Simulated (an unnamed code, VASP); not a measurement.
# BN: VASP beside the unnamed code, part 3 of 3

One calculation is typed for both programs; each brings its own data sets. How far apart do they land? The cell is taken from a series of runs on this material, whose earlier steps may have relaxed, scaled, displaced or heated it; both programs get it as it stands.

VASP 6.6.1 and the unnamed code.

So far: The starting structure; the unnamed code: zone-centre phonons, PBEsol with D3(BJ), pair 1; VASP: zone-centre phonons, PBEsol with D3(BJ), pair 1; Comparison.

## 5. The unnamed code: zone-centre phonons, PBEsol with D3(BJ), pair 2

Level of this step: the unnamed code beside VASP: Kohn-Sham DFT, plane waves, PBEsol with D3(BJ) (unnamed code).

Second derivatives magnify differences that forces hide, and they need a tight electronic threshold. The cell compared in this pair holds 34.36 Å³, against 34.01 Å³ for the pair before.

The cell is taken from a series of runs on this material, whose earlier steps may have relaxed, scaled, displaced or heated it; both programs get it as it stands.

File input.yaml:

```yaml
crystal:
  lattice:
    - [2.4991589984, 0.0, 0.0]
    - [-1.2495794992, 2.1643351807, 0.0]
    - [0.0, 0.0, 6.3522453067]
  atoms:
    - { symbol: B, position: [0.3333333333, 0.6666666667, 0.25] }
    - { symbol: B, position: [0.6666666667, 0.3333333333, 0.75] }
    - { symbol: "N", position: [0.3333333333, 0.6666666667, 0.75] }
    - { symbol: "N", position: [0.6666666667, 0.3333333333, 0.25] }
kpoints:
  mp_grid: { grid: [12, 12, 4] }
hamiltonian:
  xc: pbesol
  dispersion: d3bj
  pseudopotentials: { kind: paw, paw: { folder: soft_1 }, xc_functional: pbe }
scf:
  occupations: { method: fixed }
output:
  eigenvalues: true
phonons:
  method: dfpt
  dielectric: true
  rigid_motions: translations
```

Launch:

```bash
$ dft run input.yaml --threads 4 --pin off --max-ram 16384MiB --backend cpu --events-out ev --progress --plain --runs-dir out
```

Numbers of over 12 decimals in the logs are rounded to 6 here.

The log of the run:

```text
[...]
Crystal: 4 atoms, lattice volume = 34.359 Å³
Basis set: ecut = 420 eV, 663 PW (Γ), exchange–correlation on 36×36×96 points (8 copies of the dense FFT grid, shifted against one another)
Bands: 12, of which v1, the nominal top of the filled ones, is band 8 counted from 1 (7 counted from 0)
Symmetry: 24 space group operations
k-points: 164 of 576 (irreducible under 2 space group operations, time reversal used)
[...]
optical modes at Γ + LO–TO along q̂ = [1.0000, 0.0000, 0.0000]:
      ω (cm⁻¹)  modes    IR ((D/Å)²/amu)
[...]
optical modes at Γ + LO–TO along q̂ = [0.0000, 1.0000, 0.0000]:
      ω (cm⁻¹)  modes    IR ((D/Å)²/amu)
[...]
optical modes at Γ + LO–TO along q̂ = [0.0000, 0.0000, 1.0000]:
      ω (cm⁻¹)  modes    IR ((D/Å)²/amu)
[...]
789.49      1             0.0000
        801.41      1             5.4887
       1371.79      2           111.4554
       1372.00      2             0.0000
[key lines of the parts left out:]
SCF converged after 9 iterations
Free energy (F): -1067.973921 eV
Fermi energy:    5.207461 eV
```

Wall time 11 s (4 threads of Arm Neoverse V2, shared host); peak memory 0.55 GiB.

## 6. VASP: zone-centre phonons, PBEsol with D3(BJ), pair 2

The same cell, functional and mesh now go to VASP, with its own data sets.

File INCAR:

```
SYSTEM = BN
PREC = Accurate
ENCUT = 600
EDIFF = 1E-08
NELM = 120
ISMEAR = 0
SIGMA = 0.01
LREAL = .FALSE.
ALGO = Normal
GGA = PS
IVDW = 12
NBANDS = 14
LORBIT = 11
LWAVE = .FALSE.
LCHARG = .FALSE.
ISIF = 2
IBRION = 6
NFREE = 2
POTIM = 0.015
NSW = 1
LASPH = .TRUE.
GGA_COMPAT = .FALSE.
EFERMI = MIDGAP
KPAR = 2
```

File POSCAR:

```
BN
1.0
    2.4991589984      0.0000000000      0.0000000000
   -1.2495794992      2.1643351807      0.0000000000
    0.0000000000      0.0000000000      6.3522453067
B N
2 2
Direct
    0.3333333334      0.6666666668      0.2500000000
    0.6666666668      0.3333333334      0.7500000000
    0.3333333334      0.6666666668      0.7500000000
    0.6666666668      0.3333333334      0.2500000000
```

File KPOINTS:

```
Automatic mesh
0
Gamma
12 12 4
0 0 0
```

PAW data sets: B and N (PBE family, release 64).

Launch:

```bash
$ mpirun -np 2 vasp_std
```

The log of the run:

```text
[banner, memory and clock lines left out]
running    2 mpi-ranks, on    1 nodes
[...]
[... a notice as in an earlier step ...]

 LDA part: xc-table for (Slater+PW92), standard interpolation
 POSCAR, INCAR and KPOINTS ok, starting setup
[...]
entering main loop
       N       E                     dE             d eps       ncg     rms          rms(c)
DAV:   1     0.622096049742E+02    0.62210E+02   -0.89209E+03  1604   0.119E+03
DAV:   2    -0.357325917022E+02   -0.97942E+02   -0.87834E+02  2266   0.269E+02
DAV:   3    -0.399313769446E+02   -0.41988E+01   -0.41701E+01  2124   0.557E+01
DAV:   4    -0.399646082644E+02   -0.33231E-01   -0.33223E-01  1824   0.526E+00
[...]
DAV:  13    -0.365552163791E+02   -0.43006E-07   -0.63660E-07  2076   0.633E-03    0.674E-04
DAV:  14    -0.365552164251E+02   -0.45990E-07   -0.61477E-08  1722   0.188E-03    0.160E-04
DAV:  15    -0.365552164238E+02    0.12435E-08   -0.19519E-09  1530   0.359E-04
   1 F= -.36979093E+02 E0= -.36979093E+02  d E =0.000000E+00
[... from here on, the cycles between the ionic steps are left out ...]
   2 F= -.36974343E+02 E0= -.36974343E+02  d E =0.000000E+00
   3 F= -.36974343E+02 E0= -.36974343E+02  d E =0.000000E+00
   4 F= -.36977640E+02 E0= -.36977640E+02  d E =0.000000E+00
   5 F= -.36977640E+02 E0= -.36977640E+02  d E =0.000000E+00
   6 F= -.36974332E+02 E0= -.36974332E+02  d E =0.000000E+00
   7 F= -.36974332E+02 E0= -.36974332E+02  d E =0.000000E+00
   8 F= -.36977597E+02 E0= -.36977597E+02  d E =0.000000E+00
   9 F= -.36977597E+02 E0= -.36977597E+02  d E =0.000000E+00
 Finite differences progress:
  Degree of freedom:   4/  4
  Displacement:        2/  2
  Total:               8/  8
```

From OUTCAR (step 6):

```text
 Edisp (eV)   -0.42388

 Edisp (eV)   -0.42388

  Total       0.20022     0.20022     0.00745     0.00000     0.00000     0.00000
  in kB       9.33618     9.33618     0.34759     0.00000     0.00000     0.00000
  external pressure =        6.34 kB  Pullay stress =        0.00 kB

 POSITION                                       TOTAL-FORCE (eV/Angst)
 -----------------------------------------------------------------------------------
      0.00000      1.44289      1.58806        -0.000000      0.000000      0.013199
      1.24958      0.72145      4.76418         0.000000     -0.000000     -0.190800
      0.00000      1.44289      4.74918        -0.000000      0.000000      0.200128
      1.24958      0.72145      1.58806        -0.000000     -0.000000     -0.022528
 -----------------------------------------------------------------------------------
    total drift:                               -0.000000     -0.000000      0.000082

  FREE ENERGIE OF THE ION-ELECTRON SYSTEM (eV)
  ---------------------------------------------------
  free  energy   TOTEN  =       -36.9775968104 eV

  energy  without entropy=      -36.9775968104  energy(sigma->0) =      -36.97759681

[... 1 part as in an earlier step ...]

[... 2 further parts left out ...]
[key lines of the parts left out:]
E-fermi :   4.6591
```

Levels, forces or a CONTCAR printed for this step are those of its last displaced cell, not of the structure at rest.

## 7. Comparison

Both answers:

```
                  quantity  unnamed   VASP  difference
optical mode 1 to 2 (cm⁻¹)    56.7    56.3     +0.75 %
     optical mode 3 (cm⁻¹)   137.5   137.6     -0.08 %
     optical mode 4 (cm⁻¹)   726.5   726.4     +0.01 %
     optical mode 5 (cm⁻¹)   789.5   789.8     -0.03 %
optical mode 6 to 7 (cm⁻¹)  1371.8  1372.7     -0.07 %
optical mode 8 to 9 (cm⁻¹)  1372.0  1372.9     -0.07 %
```

Modes are paired by rising frequency, not by their patterns, so a pair may set unlike modes beside each other; they are those without the splitting of longitudinal modes.

## 8. Outcome

| Quantity | Value |
| --- | --- |
| r.m.s. difference of the optical zone-centre modes, each program's sorted by frequency (zone-centre phonons, PBEsol with D3(BJ), pair 1) | 0.71 cm⁻¹ |
| difference in optical mode 1 to 2 (zone-centre phonons, PBEsol with D3(BJ), pair 1) | +1.4 % |
| r.m.s. difference of the optical zone-centre modes, each program's sorted by frequency (zone-centre phonons, PBEsol with D3(BJ), pair 2) | 0.67 cm⁻¹ |
| difference in optical mode 1 to 2 (zone-centre phonons, PBEsol with D3(BJ), pair 2) | +0.8 % |

The r.m.s. difference of the optical zone-centre modes, each program's sorted by frequency is 0.71 cm⁻¹ (zone-centre phonons, PBEsol with D3(BJ), pair 1). Among the rows given in per cent, the largest difference of the zone-centre phonons, PBEsol with D3(BJ), pair 1 pair is in optical mode 1 to 2, +1.4 %. Among the rows given in per cent, the largest difference of the zone-centre phonons, PBEsol with D3(BJ), pair 2 pair is in optical mode 1 to 2, +0.8 %. Such differences can come from data sets, numerical settings and the points named under the comparisons, not from the functional's error against experiment.

[Lines on the potential files, build, host, timing and source positions are cut from VASP's logs without a mark.]

[Logs are printed without paths, hosts, clocks, repeated set-up lines and the standing remarks that a program may print on its own settings, such as how far it seeks lower states.]

[Hosts, paths, dates, database ids (printed as entryN), source tags and the programs' standing remarks are cut or masked in the printed files.]

[VASP runs that did not converge can be left out without a line of their own.]
